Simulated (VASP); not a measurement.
# CaAu5 (F-43m) in VASP: single point with PBEsol

Aim: the single point of CaAu5 with PBEsol.

All numbers are computed with VASP 6.6.1; they aren't measurements. Logs are shortened: lines on timing, memory, paths and dates and some standing lists are left out, and cuts for length are marked.

## 1. The cell of the first run

Symmetry: F-43m, No. 216, cubic system. The conventional cell has a = 7.719 Å, b = 7.719 Å, c = 7.719 Å, α = 90.00°, β = 90.00°, γ = 90.00°. Within 4.2 Å of Ca (site symmetry -43m) lie 16 Au at 3.20 to 3.34 Å. Au (site symmetry -43m) has 12 Au at 3.20 Å and 4 Ca at 3.34 Å within 4.2 Å. Au (site symmetry 3m) has 9 Au at 2.72 to 3.20 Å and 3 Ca at 3.20 Å within 3.6 Å.

## 2. Single point, PBEsol

File INCAR:

```
SYSTEM = CaAu5
PREC     = Accurate       ! precision mode
ENCUT    = 520            ! plane-wave cutoff, eV
EDIFF    = 1E-6           ! SCF threshold, eV
ISMEAR   = 0              ! smearing method
SIGMA    = 0.1            ! smearing width, eV
LREAL    = .FALSE.        ! projectors in reciprocal space
LASPH    = .TRUE.         ! aspherical terms in the spheres
NELM     = 100            ! most SCF steps
ALGO     = Normal         ! electronic algorithm
ISIF     = 2              ! what is computed and relaxed
LWAVE    = .FALSE.        ! write WAVECAR
LCHARG   = .FALSE.        ! write CHGCAR
GGA      = PS             ! functional
NBANDS   = 42             ! bands
ISYM     = 0
```

File KPOINTS:

```
Automatic mesh
0
Gamma
  8 8 8
  0.5 0.5 0.5
```

File POSCAR:

```
CaAu5
1.0
    0.0000000000      3.8595301825      3.8595301825
    3.8595301825      0.0000000000      3.8595301825
    3.8595301825      3.8595301825      0.0000000000
Ca Au
1 5
Direct
    0.0000000000      0.0000000000      0.0000000000
    0.7500000000      0.7500000000      0.7500000000
    0.3753171075      0.8740486775      0.3753171075
    0.3753171075      0.3753171075      0.8740486775
    0.3753171075      0.3753171075      0.3753171075
    0.8740486775      0.3753171075      0.3753171075
```

Potentials or basis: VASP PAW PBE potentials, release 64 (Ca_sv, Au).

Run with:

```console
> cat potpaw_PBE.64/Ca_sv/POTCAR potpaw_PBE.64/Au/POTCAR > POTCAR
> mpirun -np 1 vasp_std > vasp.out
```

OUTCAR:

```text
SYSTEM = CaAu5
   PREC = Accurate
   ENCUT = 520
   EDIFF = 1E-6
   ISMEAR = 0
   LREAL = .FALSE.
   LASPH = .TRUE.
   NELM = 100
   ISIF = 2
   GGA = PS
   ISYM = 0

 ion  position               nearest neighbor table
   1  0.000  0.000  0.000-   3 3.20   6 3.20   4 3.20   6 3.20   3 3.20   4 3.20   5 3.20   5 3.20
                             5 3.20   3 3.20   4 3.20   6 3.20   2 3.34   2 3.34   2 3.34   2 3.34
   2  0.750  0.750  0.750-   4 3.20   3 3.20   6 3.20   5 3.20   5 3.20   5 3.20   3 3.20   6 3.20
                             6 3.20   4 3.20   3 3.20   4 3.20   1 3.34   1 3.34   1 3.34   1 3.34
   3  0.375  0.874  0.375-   4 2.72   5 2.72   6 2.72   4 2.74   5 2.74   6 2.74   2 3.20   2 3.20
                             2 3.20   1 3.20   1 3.20   1 3.20
   4  0.375  0.375  0.874-   3 2.72   5 2.72   6 2.72   5 2.74   3 2.74   6 2.74   2 3.20   2 3.20
                             2 3.20   1 3.20   1 3.20   1 3.20
   5  0.375  0.375  0.375-   3 2.72   4 2.72   6 2.72   4 2.74   3 2.74   6 2.74   2 3.20   2 3.20
                             2 3.20   1 3.20   1 3.20   1 3.20
   6  0.874  0.375  0.375-   3 2.72   4 2.72   5 2.72   5 2.74   4 2.74   3 2.74   2 3.20   2 3.20
                             2 3.20   1 3.20   1 3.20   1 3.20

IMPORTANT INFORMATION: All symmetrisations will be switched off!
NOSYMM: (Re-)initialisation of all symmetry stuff for point group C_1.

----------------------------------------------------------------------------------------

                                     Primitive cell

  volume of cell :     114.9829

  direct lattice vectors                    reciprocal lattice vectors
     0.000000000  3.859530182  3.859530182    -0.129549447  0.129549447  0.129549447
     3.859530182  0.000000000  3.859530182     0.129549447 -0.129549447  0.129549447
     3.859530182  3.859530182  0.000000000     0.129549447  0.129549447 -0.129549447

  length of vectors
     5.458199928  5.458199928  5.458199928     0.224386224  0.224386224  0.224386224

  position of ions in fractional coordinates (direct lattice)
     0.000000000  0.000000000  0.000000000
     0.750000000  0.750000000  0.750000000
     0.375317108  0.874048677  0.375317108
     0.375317108  0.375317108  0.874048677
     0.375317108  0.375317108  0.375317108
     0.874048677  0.375317108  0.375317108

  ion indices of the primitive-cell ions
   primitive index   ion index
                 1           1
                 2           2
                 3           3
                 4           4
                 5           5
                 6           6

----------------------------------------------------------------------------------------

 KPOINTS: Automatic mesh

Automatic generation of k-mesh.
 Grid dimensions read from file:
 generate k-points for:    8    8    8

 Generating k-lattice:

  Cartesian coordinates                     Fractional coordinates (reciprocal lattice)
    -0.016193681  0.016193681  0.016193681     0.125000000  0.000000000  0.000000000
     0.016193681 -0.016193681  0.016193681     0.000000000  0.125000000  0.000000000
     0.016193681  0.016193681 -0.016193681     0.000000000  0.000000000  0.125000000

  Length of vectors
     0.028048278  0.028048278  0.028048278

  Shift w.r.t. Gamma in fractional coordinates (k-lattice)
     0.500000000  0.500000000  0.500000000

 Subroutine IBZKPT returns following result:
 ===========================================

 Found   1024 irreducible k-points:

 Following reciprocal coordinates:
            Coordinates               Weight
  0.062500  0.062500  0.062500      2.000000
  0.062500  0.000000  0.000000      2.000000
  0.000000  0.000000 -0.062500      2.000000
  0.000000  0.062500  0.000000      2.000000
  0.187500  0.062500  0.062500      2.000000
  0.062500  0.187500  0.062500      2.000000
[... 16 lines left out ...]
  0.000000  0.250000 -0.062500      2.000000
  0.250000  0.000000 -0.062500      2.000000
 [... further k-points ...]
   k-points           NKPTS =   1024   k-points in BZ     NKDIM =   1024   number of bands    NBANDS=     42
   number of dos      NEDOS =    301   number of ions     NIONS =      6
   total plane-waves  NPLWV =  74088
   dimension x,y,z NGX =    42 NGY =   42 NGZ =   42
   dimension x,y,z NGXF=    84 NGYF=   84 NGZF=   84
   ions per type =               1   5
   NGX,Y,Z   is equivalent  to a cutoff of  12.79, 12.79, 12.79 a.u.
   NGXF,Y,Z  is equivalent  to a cutoff of  25.58, 25.58, 25.58 a.u.
 SYSTEM =  CaAu5
   PREC   = accura    normal or accurate (medium, high low for compatibility)
   ISTART =      0    job   : 0-new  1-cont  2-samecut
   ICHARG =      2    charge: 1-file 2-atom 10-const
   ISPIN  =      1    spin polarized calculation?
   LNONCOLLINEAR =      F non collinear calculations
   LSORBIT =      F    spin-orbit coupling
   LASPH  =      T    aspherical Exc in radial PAW
   ENCUT  =  520.0 eV  38.22 Ry    6.18 a.u.  10.15 10.15 10.15*2*pi/ulx,y,z
   NELM   =    100;   NELMIN=  2; NELMDL= -5     # of ELM steps
   EDIFF  = 0.1E-05   stopping-criterion for ELM
   LREAL  =      F    real-space projection
   EDIFFG = 0.1E-04   stopping-criterion for IOM
   NSW    =      0    number of steps for IOM
   IBRION =     -1    ionic relax: 0-MD 1-quasi-New 2-CG
   NFREE  =      0    steps in history (QN), initial steepest desc. (CG)
   ISIF   =      2    stress and relaxation
   ISYM   =      0    0-nonsym 1-usesym 2-fastsym
   POTIM  = 0.5000    time-step for ionic-motion
   TEBEG  =    0.0;   TEEND  =   0.0 temperature during run
   PSTRESS=    0.0 pullay stress
   NELECT =      65.0000    total number of electrons
   NUPDOWN=      -1.0000    fix difference up-down
   EMIN   =  10.00;   EMAX   =-10.00  energy-range for DOS
   EFERMI =   0.00;   METHOD = LEGACY
   ISMEAR =     0;   SIGMA  =   0.10  broadening in eV -4-tet -1-fermi 0-gaus
   EFERMI_NEDOS =   21; number of points for ismear=-14 and -15
   IALGO  =     38    algorithm
   IMIX   =      4    mixing-type and parameters
     AMIX     =   0.40;   BMIX     =  1.00
     AMIX_MAG =   1.60;   BMIX_MAG =  1.00
  volume/ion in A,a.u.               =      19.16       129.32
  Fermi-wavevector in a.u.,A,eV,Ry     =   1.353635  2.557999 24.930325  1.832327
  Thomas-Fermi vector in A             =   2.480874
   LORBIT       =      0    0 simple, 1 ext, 2 COOP (PROOUT), +10 PAW based schemes
   GGA     = PS    functional components
   LHFCALC =     F    Hartree Fock is set to
   AEXX    =    0.0000 exact exchange contribution
   IVDW    =     0    specifies the selected vdW correction
   LEPSILON=     F    determine dielectric tensor
   LRPA    =     F    only Hartree local field effects (RPA)
 non-spin polarized calculation
 Gauss-broadening in eV      SIGMA  =   0.10
  energy-cutoff  :      520.00
  volume of cell :      114.98
 maximum number of plane-waves:      3116
 NGX is ok and might be reduce to    42
   NGX = 21   NGY = 21   NGZ = 21

 number of electron      65.0000012 magnetization

 Free energy of the ion-electron system (eV)
  ---------------------------------------------------
  ext. energy  EPLUGINS =         0.00000000
  ---------------------------------------------------
  free energy    TOTEN  =       -24.17659795 eV

  energy without entropy =      -24.16896103  energy(sigma->0) =      -24.17277949

 E-fermi :   7.8195     XC(G=0): -11.8891

 val. band max:        7.7724201934   @ k =   0.3750   0.0625   0.2500
 cond. band min:       7.8378174327   @ k =   0.2500  -0.2500  -0.0625
 fundamental gap:      0.0653972393
 Fermi energy:         7.8194592673

 k-point     1 :       0.0625    0.0625    0.0625
  band No.  band energies     occupation
      1     -33.0586      2.00000
      2     -14.1759      2.00000
      3     -14.1756      2.00000
      4     -14.1756      2.00000
      5      -1.8341      2.00000
      6       0.3596      2.00000
[... 34 lines left out ...]
     41      13.6800      0.00000
     42      13.6955      0.00000

 k-point     2 :       0.0625    0.0000    0.0000
  band No.  band energies     occupation
      1     -33.0586      2.00000
      2     -14.1759      2.00000
      3     -14.1756      2.00000
      4     -14.1756      2.00000
      5      -1.8341      2.00000
      6       0.3596      2.00000
[... 34 lines left out ...]
     41      13.6779      0.00000
     42      13.6955      0.00000

 k-point     3 :       0.0000    0.0000   -0.0625
  band No.  band energies     occupation
      1     -33.0586      2.00000
      2     -14.1759      2.00000
      3     -14.1756      2.00000
      4     -14.1756      2.00000
      5      -1.8341      2.00000
      6       0.3596      2.00000
[... 34 lines left out ...]
     41      13.6900      0.00000
     42      13.6955      0.00000

 k-point     4 :       0.0000    0.0625    0.0000
  band No.  band energies     occupation
      1     -33.0586      2.00000
      2     -14.1759      2.00000
      3     -14.1756      2.00000
      4     -14.1756      2.00000
      5      -1.8341      2.00000
      6       0.3596      2.00000
[... 844 lines left out ...]
     41      13.3001      0.00000
     42      13.3676      0.00000

 k-point    23 :       0.0000    0.2500   -0.0625
  band No.  band energies     occupation
      1     -33.0585      2.00000
      2     -14.1795      2.00000
      3     -14.1756      2.00000
      4     -14.1752      2.00000
      5      -1.2610      2.00000
      6       0.7530      2.00000
[... 34 lines left out ...]
     41      13.3001      0.00000
     42      13.3676      0.00000

 k-point    24 :       0.2500    0.0000   -0.0625
  band No.  band energies     occupation
      1     -33.0585      2.00000
      2     -14.1795      2.00000
      3     -14.1756      2.00000
      4     -14.1752      2.00000
      5      -1.2610      2.00000
      6       0.7530      2.00000
[... 34 lines left out ...]
     41      13.3001      0.00000
     42      13.3676      0.00000

 [... further k-points ...]

------------------------ aborting loop because EDIFF is reached ----------------------------------------

  FORCE on cell =-STRESS in cart. coord.  units (eV):
  Direction    XX          YY          ZZ          XY          YZ          ZX
  --------------------------------------------------------------------------------------
  -------------------------------------------------------------------------------------
  Total       -0.0429400     -0.0429384     -0.0429398     -0.0000100     -0.0000050     -0.0000024
  in kB       -0.5983279     -0.5983057     -0.5983254     -0.0001388     -0.0000691     -0.0000338
  external PRESSURE =      -0.5983197 kB  Pullay stress =       0.0000000 kB

 VOLUME and BASIS-vectors are now :
 -----------------------------------------------------------------------------
  energy-cutoff  :      520.00
  volume of cell :      114.98
      direct lattice vectors                 reciprocal lattice vectors
     0.000000000  3.859530182  3.859530182    -0.129549447  0.129549447  0.129549447
     3.859530182  0.000000000  3.859530182     0.129549447 -0.129549447  0.129549447
     3.859530182  3.859530182  0.000000000     0.129549447  0.129549447 -0.129549447

 POSITION                                       TOTAL-FORCE (eV/Angst)
 -----------------------------------------------------------------------------------
      0.00000      0.00000      0.00000         0.000001     -0.000001     -0.000001
      5.78930      5.78930      5.78930        -0.000000      0.000001      0.000000
      4.82196      2.89710      4.82196        -0.001545      0.001546     -0.001546
      4.82196      4.82196      2.89710        -0.001546     -0.001546      0.001546
      2.89710      2.89710      2.89710         0.001545      0.001547      0.001546
      2.89710      4.82196      4.82196         0.001545     -0.001547     -0.001546
 -----------------------------------------------------------------------------------
    total drift:                               -0.000001      0.000003     -0.000002

  FREE ENERGIE OF THE ION-ELECTRON SYSTEM (eV)
  ---------------------------------------------------
  free  energy   TOTEN  =       -24.1765979477 eV

  energy  without entropy=      -24.1689610347  energy(sigma->0) =      -24.17277949
```

Wall time 40 min (1 thread of Intel Xeon 6975P-C (Granite Rapids), shared host); peak memory 3.3 GiB.

Results:

```
Free energy            : -24.1766 eV
Pressure               : -0.1 GPa
Band gap on the k mesh : zero (an odd number of electrons rules out a gap without spin polarisation)
```

Forces in eV/Å, atoms in the order of the input:
```
Ca   0.000  0.000  0.000
Au   0.000  0.000  0.000
Au  -0.002  0.002 -0.002
Au  -0.002 -0.002  0.002
Au   0.002  0.002  0.002
Au   0.002 -0.002 -0.002
```

Caveat: the PAW data sets were made with another functional, which shifts forces and pressure a little; spin-orbit coupling is left out, which moves the levels of the heavy elements.

The gap in the log of VASP goes by the Fermi energy; the results here count the filled bands.